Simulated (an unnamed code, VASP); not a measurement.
# Cross-check of C (Diamond) between VASP and the unnamed code, part 2 of 2

Wanted: the spread between two codes on one cell, functional and k mesh. The structure shown is the end of the unnamed-code relaxation below.

VASP 6.6.1 and the unnamed code.

So far: The structure; the unnamed code: relaxation, HSE06.

### 3. VASP: single point, HSE06

Level of this step: HSE06; plane waves and PAW (C) (VASP).

The same cell, functional and mesh now go to VASP, with its own data sets.

Lines of VASP's logs that name or quote its potential files are left out.

The run reads the wave functions of an earlier VASP run, which isn't shown here.

INCAR

```
SYSTEM = C
PREC = Accurate
ENCUT = 520
EDIFF = 1E-06
NELM = 100
ISMEAR = 0
SIGMA = 0.01
LREAL = .FALSE.
ALGO = Normal
LHFCALC = .TRUE.
AEXX = 0.25
GGA = PE
HFSCREEN = 0.208
LASPH = .TRUE.
NBANDS = 10
PRECFOCK = Fast
LORBIT = 11
LWAVE = .FALSE.
LCHARG = .FALSE.
KPAR = 8
ISIF = 2
```

POSCAR

```
C
1.0
    0.0000000000      1.7727376274      1.7727376274
    1.7727376274      0.0000000000      1.7727376274
    1.7727376274      1.7727376274      0.0000000000
C
2
Direct
    0.0000000000      0.0000000000      0.0000000000
    0.2500000000      0.2500000000      0.2500000000
```

KPOINTS

```
Automatic mesh
0
Gamma
6 6 6
0 0 0
```

The projector-augmented-wave data sets are C (PBE family, release 64).

Run with:

```
mpirun -np 8 vasp_std
```

Numbers of over 12 decimals in the logs are rounded to 6 here.

Log:

```text
[banner, memory and clock lines left out]
running    8 mpi-ranks, on    1 nodes
 distrk:  each k-point on    1 cores,    8 groups
 distr:  one band on    1 cores,    1 groups

 POSCAR found type information on POSCAR C
 POSCAR found :  1 types and       2 ions
|                                                                             |
|           W    W    AA    RRRRR   N    N  II  N    N   GGGG   !!!           |
|           W    W   A  A   R    R  NN   N  II  NN   N  G    G  !!!           |
|           W    W  A    A  R    R  N N  N  II  N N  N  G       !!!           |
|           W WW W  AAAAAA  RRRRR   N  N N  II  N  N N  G  GGG   !            |
|           WW  WW  A    A  R   R   N   NN  II  N   NN  G    G                |
|           W    W  A    A  R    R  N    N  II  N    N   GGGG   !!!           |
|                                                                             |
|     For optimal performance we recommend to set                             |
|       NCORE = 2 up to number-of-cores-per-socket                            |
|     NCORE specifies how many cores store one orbital (NPAR=cpu/NCORE).      |
|     This setting can greatly improve the performance of VASP for DFT.       |
|     The default, NCORE=1 might be grossly inefficient on modern             |
|     multi-core architectures or massively parallel machines. Do your        |
|     Unfortunately you need to use the default for GW and RPA                |
|     calculations (for HF NCORE is supported but not extensively tested      |
|     yet).                                                                   |
|                                                                             |

 LDA part: xc-table for (Slater+PW92), standard interpolation
 found WAVECAR, reading the header
 POSCAR, INCAR and KPOINTS ok, starting setup
 FFT: planning ... GRIDC
 FFT: planning ... GRID_SOFT
 FFT: planning ... GRID
 reading WAVECAR
 the WAVECAR file was read successfully
 initial charge from wavefunction
 entering main loop
       N       E                     dE             d eps       ncg     rms          rms(c)
DAV:   1    -0.210440705924E+02   -0.21044E+02   -0.28005E-01   324   0.414E+00    0.718E-01
DAV:   2    -0.210444116211E+02   -0.34103E-03   -0.13702E-03   340   0.317E-01    0.448E-01
DAV:   3    -0.210438698864E+02    0.54173E-03   -0.34584E-04   326   0.154E-01    0.242E-01
DAV:   4    -0.210437247187E+02    0.14517E-03   -0.10404E-04   324   0.880E-02    0.131E-01
DAV:   5    -0.210436844707E+02    0.40248E-04   -0.25474E-05   328   0.440E-02    0.703E-02
DAV:   6    -0.210436727822E+02    0.11689E-04   -0.61924E-06   332   0.222E-02    0.378E-02
DAV:   7    -0.210436693510E+02    0.34312E-05   -0.15003E-06   292   0.112E-02    0.207E-02
DAV:   8    -0.210436683471E+02    0.10040E-05   -0.36695E-07   160   0.576E-03    0.116E-02
DAV:   9    -0.210436680552E+02    0.29183E-06   -0.12549E-07   160   0.367E-03
   1 F= -.21043668E+02 E0= -.21043668E+02  d E =-.994004E-55
```

Hardware: 8 MPI ranks of Intel Xeon Platinum 8259CL at 2.50GHz (Skylake/Cascade Lake), shared host.

Parts of OUTCAR (step 3):

```text
ion  position               nearest neighbor table
   1  0.000  0.000  0.000-   2 1.54   2 1.54   2 1.54   2 1.54
   2  0.250  0.250  0.250-   1 1.54   1 1.54   1 1.54   1 1.54

  LATTYP: Found a face centered cubic cell.
 ALAT       =     3.5454752548

 Subroutine GETGRP returns: Found 48 space group operations
 (whereof 24 operations were pure point group operations)

The static configuration has the point symmetry T_d .
 The point group associated with its full space group is O_h .

 Found     16 irreducible k-points:

   k-points           NKPTS =     16   k-points in BZ     NKDIM =    216   number of bands    NBANDS=     10

   dimension x,y,z NGX =    20 NGY =   20 NGZ =   20
   dimension x,y,z NGXF=    40 NGYF=   40 NGZF=   40

   ENCUT  =  520.0 eV  38.22 Ry    6.18 a.u.   4.66  4.66  4.66*2*pi/ulx,y,z

   NELECT =       8.0000    total number of electrons

 k-points in reciprocal lattice and weights: Automatic mesh
   0.00000000  0.00000000  0.00000000       0.005
   0.16666667  0.00000000  0.00000000       0.037
   0.33333333  0.00000000  0.00000000       0.037
   0.50000000  0.00000000  0.00000000       0.019
   0.16666667  0.16666667  0.00000000       0.028
   0.33333333  0.16666667  0.00000000       0.111
   0.50000000  0.16666667  0.00000000       0.111
  -0.33333333  0.16666667  0.00000000       0.111
  -0.16666667  0.16666667  0.00000000       0.056
[...]
-0.33333333  0.33333333  0.16666667       0.111
  -0.33333333  0.50000000  0.16666667       0.056

  exchange ACFDT corr.  =         0.00000000  see jH, gK, PRB 81, 115126

 average (electrostatic) potential at core
       1 -41.3770       2 -41.3770

 E-fermi :   9.4783

 k-point     1 :       0.0000    0.0000    0.0000
  band No.  band energies     occupation
      1     -14.4170      2.00000
      2       9.3700      2.00000
      3       9.3700      2.00000
      4       9.3700      2.00000
      5      16.4006      0.00000
      6      16.4006      0.00000
      7      16.4006      0.00000
      8      25.0695      0.00000
      9      30.4625      0.00000
    ...

 k-point     2 :       0.1667    0.0000    0.0000
  band No.  band energies     occupation
      1     -13.5769      2.00000
      2       5.2372      2.00000
      3       8.2549      2.00000
      4       8.2549      2.00000
      5      17.8695      0.00000
      6      17.8695      0.00000
      7      18.3358      0.00000
      8      25.7014      0.00000
      9      31.5963      0.00000
    ...

 k-point     3 :       0.3333    0.0000    0.0000
  band No.  band energies     occupation
      1     -11.1098      2.00000
      2      -1.0292      2.00000
      3       6.8014      2.00000
      4       6.8014      2.00000
      5      19.3141      0.00000
      6      19.3141      0.00000
      7      19.6522      0.00000
      8      26.8550      0.00000
      9      32.4228      0.00000
    ...

  Total        0.0704057      0.0704057      0.0704057     -0.0000000      0.0000000      0.0000000
  in kB       10.1240735     10.1240735     10.1240735     -0.0000000      0.0000000      0.0000000
  external PRESSURE =      10.1240735 kB  Pullay stress =       0.0000000 kB

  energy-cutoff  :      520.00
  volume of cell :       11.14
      direct lattice vectors                 reciprocal lattice vectors
     0.000000000  1.772737627  1.772737627    -0.282049635  0.282049635  0.282049635
     1.772737627  0.000000000  1.772737627     0.282049635 -0.282049635  0.282049635
     1.772737627  1.772737627  0.000000000     0.282049635  0.282049635 -0.282049635

 POSITION                                       TOTAL-FORCE (eV/Angst)
 -----------------------------------------------------------------------------------
      0.00000      0.00000      0.00000         0.000000      0.000000      0.000000
      0.88637      0.88637      0.88637        -0.000000     -0.000000      0.000000
 -----------------------------------------------------------------------------------
    total drift:                               -0.000000      0.000000     -0.000000

  FREE ENERGIE OF THE ION-ELECTRON SYSTEM (eV)
  ---------------------------------------------------
  free  energy   TOTEN  =       -21.0436680552 eV

  energy  without entropy=      -21.0436680552  energy(sigma->0) =      -21.04366806

 total charge
# of ion       s       p       d       tot
------------------------------------------
    1        0.837   1.762   0.000   2.598
    2        0.837   1.762   0.000   2.598
--------------------------------------------------
tot          1.673   3.524   0.000   5.197

[... 3 further parts left out ...]
```

The run ends at a pressure of 1.01 GPa.

### 4. Side by side

Known differences besides the potentials themselves: exact exchange at q = 0 is treated differently, which shows on coarse meshes; VASP keeps PBE cores, the unnamed code makes them for the functional; fixed occupations in the unnamed code, narrow Gaussian smearing in VASP; the cutoff is 420 eV in the unnamed code and 520 eV in VASP; the unnamed code's pressure holds a Pulay correction, VASP's none; VASP takes a coarser grid for exact exchange (PRECFOCK = Fast). Total energies have different zeros and are not compared.

Compared:

```csv
quantity,unnamed code,VASP,difference
pressure (GPa),0.00,1.01,-1.01
gap on the k mesh (eV),5.375,5.365,+0.010
```

A gap on the mesh is an upper bound, since the band edges may lie between its points.

### 5. Results

```
difference in pressure (single point, HSE06) : -1.0 GPa
```

The difference in pressure is -1.0 GPa (single point, HSE06), at about the 1 GPa picked in this series as the mark of a large difference. What causes the difference of the single point, HSE06 pair stays open here. 1 further pair of this series is not shown here. Such differences can come from data sets, numerical settings and the points named under the comparisons, not from the functional's error against experiment.

[Lines on the potential files, build, host, timing and source positions are cut from VASP's logs without a mark.]

[Logs are printed without paths, hosts, clocks, repeated set-up lines and the standing remarks that a program may print on its own settings, such as how far it seeks lower states.]

[Hosts, paths, dates, database ids (printed as entryN), source tags and the programs' standing remarks are cut or masked in the printed files.]

[VASP runs that did not converge can be left out without a line of their own.]
